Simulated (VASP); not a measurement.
# MgTl (Pm-3m) in VASP: a series of runs

One crystal, MgTl, is run at these levels: PBEsol; tasks: single point, relaxation of cell and atoms.

Program: VASP 6.6.1. These are calculated values, not measurements. Logs are shortened: lines on timing, memory, paths and dates and some standing lists are left out, and cuts for length are marked.

## (1) The crystal as given

It takes space group Pm-3m (No. 221, cubic). The conventional cell has a = 3.623 Å, b = 3.623 Å, c = 3.623 Å, α = 90.00°, β = 90.00°, γ = 90.00°. Around Mg (site symmetry m-3m) lie 8 Tl at 3.14 Å. Tl (site symmetry m-3m) has 8 Mg at 3.14 Å as nearest neighbours.

## (2) Single point, PBEsol

Input file INCAR:

```
PREC = Accurate ; ENCUT = 520
EDIFF = 1E-6 ; ISMEAR = 0
SIGMA = 0.1 ; LREAL = F
LASPH = T ; NELM = 80
ALGO = Normal ; ISIF = 2
LWAVE = F ; LCHARG = F
GGA = PS ; NBANDS = 14
```

Input file KPOINTS:

```
Automatic mesh
0
Gamma
  12 12 12
```

Input file POSCAR:

```
MgTl
1.0
    3.6231461441      0.0000000000      0.0000000000
    0.0000000000      3.6231461441      0.0000000000
    0.0000000000      0.0000000000      3.6231461441
Mg Tl
1 1
Direct
    0.0000000000      0.0000000000      0.0000000000
    0.5000000000      0.5000000000      0.5000000000
```

Potentials or basis: VASP PAW PBE potentials, release 64 (Mg, Tl_d).

On the command line:

```console
$ cat potpaw_PBE.64/Mg/POTCAR potpaw_PBE.64/Tl_d/POTCAR > POTCAR
$ mpirun -np 1 vasp_std > vasp.out
```

OUTCAR:

```text
PREC = Accurate
   ENCUT = 520
   EDIFF = 1E-6
   ISMEAR = 0
   LREAL = F
   LASPH = T
   NELM = 80
   ISIF = 2
   GGA = PS

 ion  position               nearest neighbor table
   1  0.000  0.000  0.000-   2 3.14   2 3.14   2 3.14   2 3.14   2 3.14   2 3.14   2 3.14   2 3.14

   2  0.500  0.500  0.500-   1 3.14   1 3.14   1 3.14   1 3.14   1 3.14   1 3.14   1 3.14   1 3.14

  LATTYP: Found a simple cubic cell.
 ALAT       =     3.6231461441

  Lattice vectors:

 A1 = (   3.6231461441,   0.0000000000,   0.0000000000)
 A2 = (   0.0000000000,   3.6231461441,   0.0000000000)
 A3 = (   0.0000000000,   0.0000000000,   3.6231461441)

Analysis of symmetry for initial positions (statically):
=====================================================================
 Subroutine PRICEL returns:
 Original cell was already a primitive cell.

 Routine SETGRP: Setting up the symmetry group for a
 simple cubic supercell.

 Subroutine GETGRP returns: Found 48 space group operations
 (whereof 48 operations were pure point group operations)
 out of a pool of 48 trial point group operations.

The static configuration has the point symmetry O_h .

Analysis of symmetry for dynamics (positions and initial velocities):
=====================================================================
 Subroutine PRICEL returns:
 Original cell was already a primitive cell.

 Routine SETGRP: Setting up the symmetry group for a
 simple cubic supercell.

 Subroutine GETGRP returns: Found 48 space group operations
 (whereof 48 operations were pure point group operations)
 out of a pool of 48 trial point group operations.

The dynamic configuration has the point symmetry O_h .

 Subroutine INISYM returns: Found 48 space group operations
 (whereof 48 operations are pure point group operations),
 and found     1 'primitive' translations

----------------------------------------------------------------------------------------

                                     Primitive cell

  volume of cell :      47.5617

  direct lattice vectors                    reciprocal lattice vectors
     3.623146144  0.000000000  0.000000000     0.276003219  0.000000000  0.000000000
     0.000000000  3.623146144  0.000000000     0.000000000  0.276003219  0.000000000
     0.000000000  0.000000000  3.623146144     0.000000000  0.000000000  0.276003219

  length of vectors
     3.623146144  3.623146144  3.623146144     0.276003219  0.276003219  0.276003219

  position of ions in fractional coordinates (direct lattice)
     0.000000000  0.000000000  0.000000000
     0.500000000  0.500000000  0.500000000

  ion indices of the primitive-cell ions
   primitive index   ion index
                 1           1
                 2           2

----------------------------------------------------------------------------------------

 KPOINTS: Automatic mesh

Automatic generation of k-mesh.
 Grid dimensions read from file:
 generate k-points for:   12   12   12

 Generating k-lattice:

  Cartesian coordinates                     Fractional coordinates (reciprocal lattice)
     0.023000268  0.000000000  0.000000000     0.083333333  0.000000000  0.000000000
     0.000000000  0.023000268  0.000000000     0.000000000  0.083333333  0.000000000
     0.000000000  0.000000000  0.023000268     0.000000000  0.000000000  0.083333333

  Length of vectors
     0.023000268  0.023000268  0.023000268

  Shift w.r.t. Gamma in fractional coordinates (k-lattice)
     0.000000000  0.000000000  0.000000000

 Subroutine IBZKPT returns following result:
 ===========================================

 Found     84 irreducible k-points:

 Following reciprocal coordinates:
            Coordinates               Weight
  0.000000  0.000000  0.000000      1.000000
  0.083333  0.000000  0.000000      6.000000
  0.166667  0.000000  0.000000      6.000000
  0.250000  0.000000  0.000000      6.000000
  0.333333  0.000000  0.000000      6.000000
  0.416667  0.000000  0.000000      6.000000
[... 16 lines left out ...]
  0.333333  0.333333  0.000000     12.000000
  0.416667  0.333333  0.000000     24.000000
 [... further k-points ...]
   k-points           NKPTS =     84   k-points in BZ     NKDIM =     84   number of bands    NBANDS=     14
   number of dos      NEDOS =    301   number of ions     NIONS =      2
   total plane-waves  NPLWV =  21952
   dimension x,y,z NGX =    28 NGY =   28 NGZ =   28
   dimension x,y,z NGXF=    56 NGYF=   56 NGZF=   56
   ions per type =               1   1
   NGX,Y,Z   is equivalent  to a cutoff of  12.85, 12.85, 12.85 a.u.
   NGXF,Y,Z  is equivalent  to a cutoff of  25.70, 25.70, 25.70 a.u.
 SYSTEM =  unknown system
   PREC   = accura    normal or accurate (medium, high low for compatibility)
   ISTART =      0    job   : 0-new  1-cont  2-samecut
   ICHARG =      2    charge: 1-file 2-atom 10-const
   ISPIN  =      1    spin polarized calculation?
   LNONCOLLINEAR =      F non collinear calculations
   LSORBIT =      F    spin-orbit coupling
   LASPH  =      T    aspherical Exc in radial PAW
   ENCUT  =  520.0 eV  38.22 Ry    6.18 a.u.   6.74  6.74  6.74*2*pi/ulx,y,z
   NELM   =     80;   NELMIN=  2; NELMDL= -5     # of ELM steps
   EDIFF  = 0.1E-05   stopping-criterion for ELM
   LREAL  =      F    real-space projection
   EDIFFG = 0.1E-04   stopping-criterion for IOM
   NSW    =      0    number of steps for IOM
   IBRION =     -1    ionic relax: 0-MD 1-quasi-New 2-CG
   NFREE  =      0    steps in history (QN), initial steepest desc. (CG)
   ISIF   =      2    stress and relaxation
   ISYM   =      2    0-nonsym 1-usesym 2-fastsym
   POTIM  = 0.5000    time-step for ionic-motion
   TEBEG  =    0.0;   TEEND  =   0.0 temperature during run
   PSTRESS=    0.0 pullay stress
   NELECT =      15.0000    total number of electrons
   NUPDOWN=      -1.0000    fix difference up-down
   EMIN   =  10.00;   EMAX   =-10.00  energy-range for DOS
   EFERMI =   0.00;   METHOD = LEGACY
   ISMEAR =     0;   SIGMA  =   0.10  broadening in eV -4-tet -1-fermi 0-gaus
   EFERMI_NEDOS =   21; number of points for ismear=-14 and -15
   IALGO  =     38    algorithm
   IMIX   =      4    mixing-type and parameters
     AMIX     =   0.40;   BMIX     =  1.00
     AMIX_MAG =   1.60;   BMIX_MAG =  1.00
  volume/ion in A,a.u.               =      23.78       160.48
  Fermi-wavevector in a.u.,A,eV,Ry     =   1.114344  2.105805 16.895214  1.241763
  Thomas-Fermi vector in A             =   2.250938
   LORBIT       =      0    0 simple, 1 ext, 2 COOP (PROOUT), +10 PAW based schemes
   GGA     = PS    functional components
   LHFCALC =     F    Hartree Fock is set to
   AEXX    =    0.0000 exact exchange contribution
   IVDW    =     0    specifies the selected vdW correction
   LEPSILON=     F    determine dielectric tensor
   LRPA    =     F    only Hartree local field effects (RPA)
 non-spin polarized calculation
 Gauss-broadening in eV      SIGMA  =   0.10
  energy-cutoff  :      520.00
  volume of cell :       47.56
 maximum number of plane-waves:      1328
 NGX is ok and might be reduce to    28
   NGX = 13   NGY = 13   NGZ = 13

 number of electron      14.9999994 magnetization

 Free energy of the ion-electron system (eV)
  ---------------------------------------------------
  ext. energy  EPLUGINS =         0.00000000
  ---------------------------------------------------
  free energy    TOTEN  =        -4.53021885 eV

  energy without entropy =       -4.52739893  energy(sigma->0) =       -4.52880889

 E-fermi :   5.5445     XC(G=0):  -9.8842

 val. band max:        5.4698850142   @ k =   0.5000   0.4167   0.4167
 cond. band min:       5.5542002708   @ k =   0.3333   0.2500   0.2500
 fundamental gap:      0.0843152566
 Fermi energy:         5.5445157344

 k-point     1 :       0.0000    0.0000    0.0000
  band No.  band energies     occupation
      1      -6.2167      2.00000
      2      -6.2167      2.00000
      3      -5.8529      2.00000
      4      -5.8529      2.00000
      5      -5.8529      2.00000
      6      -4.1130      2.00000
      7       7.9866      0.00000
      8       7.9866      0.00000
      9       7.9866      0.00000
     10       9.0627      0.00000
     11      10.8391      0.00000
     12      10.8391      0.00000
     13      19.2958      0.00000
     14      19.2958      0.00000

 k-point     2 :       0.0833    0.0000    0.0000
  band No.  band energies     occupation
      1      -6.2143      2.00000
      2      -6.1965      2.00000
      3      -5.8620      2.00000
      4      -5.8620      2.00000
      5      -5.8519      2.00000
      6      -4.0314      2.00000
      7       6.8253      0.00000
      8       8.0800      0.00000
      9       8.0800      0.00000
     10       9.5726      0.00000
     11      10.8750      0.00000
     12      11.6756      0.00000
     13      18.1471      0.00000
     14      18.1471      0.00000

 k-point     3 :       0.1667    0.0000    0.0000
  band No.  band energies     occupation
      1      -6.2078      2.00000
      2      -6.1431      2.00000
      3      -5.8869      2.00000
      4      -5.8869      2.00000
      5      -5.8492      2.00000
      6      -3.7847      2.00000
      7       5.2029      2.00000
      8       8.3540      0.00000
      9       8.3540      0.00000
     10       9.9204      0.00000
     11      10.9798      0.00000
     12      13.5060      0.00000
     13      16.6807      0.00000
     14      16.6807      0.00000
[... 324 lines left out ...]
 k-point    23 :       0.3333    0.3333    0.0000
  band No.  band energies     occupation
      1      -6.1186      2.00000
      2      -6.0904      2.00000
      3      -5.9417      2.00000
      4      -5.9391      2.00000
      5      -5.8140      2.00000
      6      -1.6066      2.00000
      7       3.4535      2.00000
      8       3.7319      2.00000
      9       8.2157      0.00000
     10      10.7887      0.00000
     11      12.4639      0.00000
     12      14.3129      0.00000
     13      14.9798      0.00000
     14      16.1684      0.00000

 k-point    24 :       0.4167    0.3333    0.0000
  band No.  band energies     occupation
      1      -6.1547      2.00000
      2      -6.0799      2.00000
      3      -5.9639      2.00000
      4      -5.9371      2.00000
      5      -5.7581      2.00000
      6      -1.0458      2.00000
      7       2.4965      2.00000
      8       4.1853      2.00000
      9       7.2178      0.00000
     10      11.4365      0.00000
     11      12.9961      0.00000
     12      13.7599      0.00000
     13      14.4126      0.00000
     14      16.3021      0.00000

 [... further k-points ...]

------------------------ aborting loop because EDIFF is reached ----------------------------------------

  FORCE on cell =-STRESS in cart. coord.  units (eV):
  Direction    XX          YY          ZZ          XY          YZ          ZX
  --------------------------------------------------------------------------------------
  -------------------------------------------------------------------------------------
  Total       -0.0508380     -0.0508380     -0.0508380      0.0000000      0.0000000     -0.0000000
  in kB       -1.7125415     -1.7125415     -1.7125415      0.0000000      0.0000000     -0.0000000
  external PRESSURE =      -1.7125415 kB  Pullay stress =       0.0000000 kB

 VOLUME and BASIS-vectors are now :
 -----------------------------------------------------------------------------
  energy-cutoff  :      520.00
  volume of cell :       47.56
      direct lattice vectors                 reciprocal lattice vectors
     3.623146144  0.000000000  0.000000000     0.276003219  0.000000000  0.000000000
     0.000000000  3.623146144  0.000000000     0.000000000  0.276003219  0.000000000
     0.000000000  0.000000000  3.623146144     0.000000000  0.000000000  0.276003219

 POSITION                                       TOTAL-FORCE (eV/Angst)
 -----------------------------------------------------------------------------------
      0.00000      0.00000      0.00000         0.000000      0.000000      0.000000
      1.81157      1.81157      1.81157         0.000000      0.000000      0.000000
 -----------------------------------------------------------------------------------
    total drift:                                0.000000      0.000000      0.000000

  FREE ENERGIE OF THE ION-ELECTRON SYSTEM (eV)
  ---------------------------------------------------
  free  energy   TOTEN  =        -4.5302188493 eV

  energy  without entropy=       -4.5273989337  energy(sigma->0) =       -4.52880889
```

It took 14 s on 1 thread of Intel Xeon 6975P-C (Granite Rapids), shared host; peak memory 0.19 GiB.

Results:

```
Free energy            : -4.5302 eV
Pressure               : -0.2 GPa
Band gap on the k mesh : none (metal or under the smearing width)
```

Levels at points of the mesh, in eV from the Fermi level:
```tsv
k point	band 3	band 4	band 5	band 6	band 7	band 8	band 9	band 10	band 11	band 12
(0.00, 0.00, 0.00)	-11.40	-11.40	-11.40	-9.66	2.44	2.44	2.44	3.52	5.29	5.29
(0.50, 0.00, 0.00)	-11.53	-11.49	-11.38	-7.41	-4.92	4.69	4.69	6.03	6.05	7.16
(0.50, 0.50, 0.00)	-11.51	-11.51	-11.20	-5.49	-2.61	-2.61	-0.22	7.29	8.24	8.76
(0.50, 0.50, 0.50)	-11.71	-11.19	-11.19	-3.64	-0.30	-0.30	-0.30	2.10	2.10	2.10
```

Caveat: the PAW data sets were made with another functional, which shifts forces and pressure a little.

(Continued in part 2 of 2.)
